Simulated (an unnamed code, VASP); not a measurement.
# Cross-check of CrAgSe2 between VASP and the unnamed code, part 2 of 3

Aim: how closely do two programs agree when they are given the same cell, functional and k mesh?  The cell comes out of the VASP series on this material, whose earlier steps may have relaxed, scaled or displaced it; both programs get it as it stands.

VASP 6.6.1 and the unnamed code.

So far: The structure; VASP: single point, r2SCAN with rVV10.

In doubt: warnings of the run leave room for a lower electronic state, so energies may not be the lowest and differences between runs may mislead.

### 2. VASP: single point, r2SCAN with rVV10 (continued)

Level of this step: r2SCAN with rVV10, spin-polarised from an antiferromagnetic start; plane waves and PAW (Cr_pv, Ag, Se) (VASP).

From OUTCAR (step 2):

```text
ion  position               nearest neighbor table
   1  0.000  0.000  0.000-   8 2.46   8 2.46   7 2.46   5 2.59   5 2.59   6 2.59   3 3.14
   2  0.000  0.000  0.500-   7 2.46   7 2.46   8 2.46   6 2.59   6 2.59   5 2.59   4 3.14
   3  0.148  0.148  0.074-   5 2.46   8 2.85   8 2.85   7 2.85   1 3.14
   4  0.148  0.148  0.574-   6 2.46   7 2.85   7 2.85   8 2.85   2 3.14
   5  0.264  0.264  0.132-   3 2.46   1 2.59   1 2.59   2 2.59
   6  0.264  0.264  0.632-   4 2.46   2 2.59   2 2.59   1 2.59
   7  0.725  0.725  0.362-   2 2.46   2 2.46   1 2.46   4 2.85   4 2.85   3 2.85
   8  0.725  0.725  0.862-   1 2.46   1 2.46   2 2.46   3 2.85   3 2.85   4 2.85

  LATTYP: Found a base centered monoclinic cell.
 ALAT       =    14.3120887986
 B/A-ratio  =     0.2572650332
 C/A-ratio  =     0.4455961085
 COS(beta)  =    -0.1485320362

 Subroutine GETGRP returns: Found  2 space group operations
 (whereof  2 operations were pure point group operations)

The static configuration has the point symmetry C_1h.

 Found     60 irreducible k-points:

   k-points           NKPTS =     60   k-points in BZ     NKDIM =     60   number of bands    NBANDS=     47

   dimension x,y,z NGX =    48 NGY =   48 NGZ =   96
   dimension x,y,z NGXF=    96 NGYF=   96 NGZF=  192

   ENCUT  =  400.0 eV  29.40 Ry    5.42 a.u.  12.05 12.05 24.10*2*pi/ulx,y,z

   NELECT =      70.0000    total number of electrons

 k-points in reciprocal lattice and weights: Automatic mesh
   0.00000000  0.00000000  0.00000000       0.005
   0.14285714 -0.00000000  0.00000000       0.020
   0.28571429 -0.00000000 -0.00000000       0.020
   0.42857143  0.00000000  0.00000000       0.020
   0.14285714  0.14285714  0.00000000       0.010
   0.28571429  0.14285714 -0.00000000       0.020
   0.42857143  0.14285714  0.00000000       0.020
  -0.42857143  0.14285714 -0.00000000       0.020
  -0.28571429  0.14285714  0.00000000       0.020
[...]
0.42857143  0.42857143  0.50000000       0.010
  -0.42857143  0.42857143  0.50000000       0.010

 average (electrostatic) potential at core
       1 -76.2854       2 -76.2854       3 -78.5425       4 -78.5425       5 -57.2748
       6 -57.2748       7 -57.7406       8 -57.7406

 E-fermi :   5.2021

 spin component 1
 k-point     1 :       0.0000    0.0000    0.0000
  band No.  band energies     occupation
    ...
     31       3.2883      1.00000
     32       3.5466      1.00000
     33       3.9123      1.00000
     34       4.9640      1.00000
     35       4.9648      1.00000
     36       6.3993      0.00000
     37       6.4586      0.00000
     38       6.4633      0.00000
     39       6.6298      0.00000
     40       6.9621      0.00000
    ...

 k-point     2 :       0.1429   -0.0000    0.0000
  band No.  band energies     occupation
    ...
     31       3.2914      1.00000
     32       3.4893      1.00000
     33       3.9831      1.00000
     34       4.2762      1.00000
     35       4.7405      1.00000
     36       5.9884      0.00000
     37       6.5372      0.00000
     38       6.6114      0.00000
     39       6.8587      0.00000
     40       7.3111      0.00000
    ...

 k-point     3 :       0.2857   -0.0000   -0.0000
  band No.  band energies     occupation
    ...
     31       3.1576      1.00000
     32       3.3127      1.00000
     33       3.6789      1.00000
     34       4.1669      1.00000
     35       4.2972      1.00000
     36       5.7974      0.00000
     37       6.6054      0.00000
     38       6.7162      0.00000
     39       6.9312      0.00000
     40       7.1817      0.00000
    ...

 k-point     4 :       0.4286    0.0000    0.0000
  band No.  band energies     occupation
    ...
     31       3.1084      1.00000
     32       3.2091      1.00000
     33       3.5461      1.00000
     34       3.6357      1.00000
     35       3.7890      1.00000
     36       6.0900      0.00000
     37       6.5561      0.00000
     38       6.6037      0.00000
     39       7.1094      0.00000
     40       7.2390      0.00000
    ...

 k-point     5 :       0.1429    0.1429    0.0000
  band No.  band energies     occupation
    ...
     31       3.6211      1.00000
     32       3.7338      1.00000
     33       3.8045      1.00000
     34       4.4048      1.00000
     35       4.6955      1.00000
     36       5.9015      0.00000
     37       6.6097      0.00000
     38       6.6660      0.00000
     39       6.8161      0.00000
     40       7.1214      0.00000
    ...

 k-point     6 :       0.2857    0.1429   -0.0000
  band No.  band energies     occupation
    ...
     31       3.2155      1.00000
     32       3.7191      1.00000
     33       3.9201      1.00000
     34       4.1718      1.00000
     35       4.3975      1.00000
     36       5.9888      0.00000
     37       6.3511      0.00000
     38       6.6122      0.00000
     39       7.0272      0.00000
     40       7.2396      0.00000
    ...

  Total        0.6752018      0.0485828      1.1726299      0.0000000     -0.1665976      0.0000000
  in kB        6.5100940      0.4684205     11.3061468      0.0000000     -1.6062838      0.0000000
  external PRESSURE =       6.0948871 kB  Pullay stress =       0.0000000 kB

  energy-cutoff  :      400.00
  volume of cell :      166.17
      direct lattice vectors                 reciprocal lattice vectors
     1.841000000  1.062901846  7.076666667     0.271591526  0.156803441  0.047103156
    -1.841000000  1.062901846  7.076666667    -0.271591526  0.156803441  0.047103156
     0.000000000 -4.251607382 14.153333333     0.000000000 -0.156803441  0.023551578

 POSITION                                       TOTAL-FORCE (eV/Angst)
 -----------------------------------------------------------------------------------
      0.00000      0.00000      0.00000         0.000000      0.034251     -1.875087
      0.00000     -2.12580      7.07667         0.000000      0.034251     -1.875087
      0.00000      0.00000      3.14204         0.000000      0.009236     -0.395688
      0.00000     -2.12580     10.21871         0.000000      0.009236     -0.395688
      0.00000      0.00000      5.60472         0.000000      0.015169      0.901068
      0.00000     -2.12580     12.68139         0.000000      0.015169      0.901068
      0.00000      0.00000     15.39175         0.000000     -0.058656      1.369707
      0.00000     -2.12580     22.46842         0.000000     -0.058656      1.369707
 -----------------------------------------------------------------------------------
    total drift:                                0.000000      0.000030      0.001682

  FREE ENERGIE OF THE ION-ELECTRON SYSTEM (eV)
  ---------------------------------------------------
  free  energy   TOTEN  =      -132.3600110401 eV

  energy  without entropy=     -132.3600110401  energy(sigma->0) =     -132.36001104

 total charge
# of ion       s       p       d       tot
------------------------------------------
    1        0.392   6.259   4.062  10.713
    2        0.392   6.259   4.062  10.713
    3        0.332   0.210   9.267   9.809
    4        0.332   0.210   9.267   9.809
    5        1.442   2.430   0.039   3.911
    6        1.442   2.430   0.039   3.911
    7        1.440   2.487   0.048   3.976
    8        1.440   2.487   0.048   3.976
--------------------------------------------------
tot          7.211  22.774  26.832  56.817

 magnetization (x)
# of ion       s       p       d       tot
------------------------------------------
    1        0.029   0.031   2.886   2.945
    2       -0.029  -0.031  -2.886  -2.945
    3       -0.002  -0.001   0.004   0.001
    4        0.002   0.001  -0.004  -0.001
    5       -0.001  -0.035   0.002  -0.034
    6        0.001   0.035  -0.002   0.034
    7        0.002   0.024  -0.004   0.021
    8       -0.002  -0.024   0.004  -0.021
--------------------------------------------------
tot          0.000   0.000   0.000   0.000

[... 1 further part left out ...]
```

The magnetic state follows from one typed start and may not be the lowest. The gap is read on the k-mesh alone, so it is an upper bound where the band edges lie off the mesh. The PAW data sets were made with PBE, which is usual practice but a small mismatch for other functionals.

[end of part 2 of 3]

[Lines on the potential files, build, host, timing and source positions are cut from VASP's logs without a mark.]

[Logs are printed without paths, hosts, clocks, repeated set-up lines and the standing remarks that a program may print on its own settings, such as how far it seeks lower states.]

[Hosts, paths, dates, database ids (printed as entryN), source tags and the programs' standing remarks are cut or masked in the printed files.]
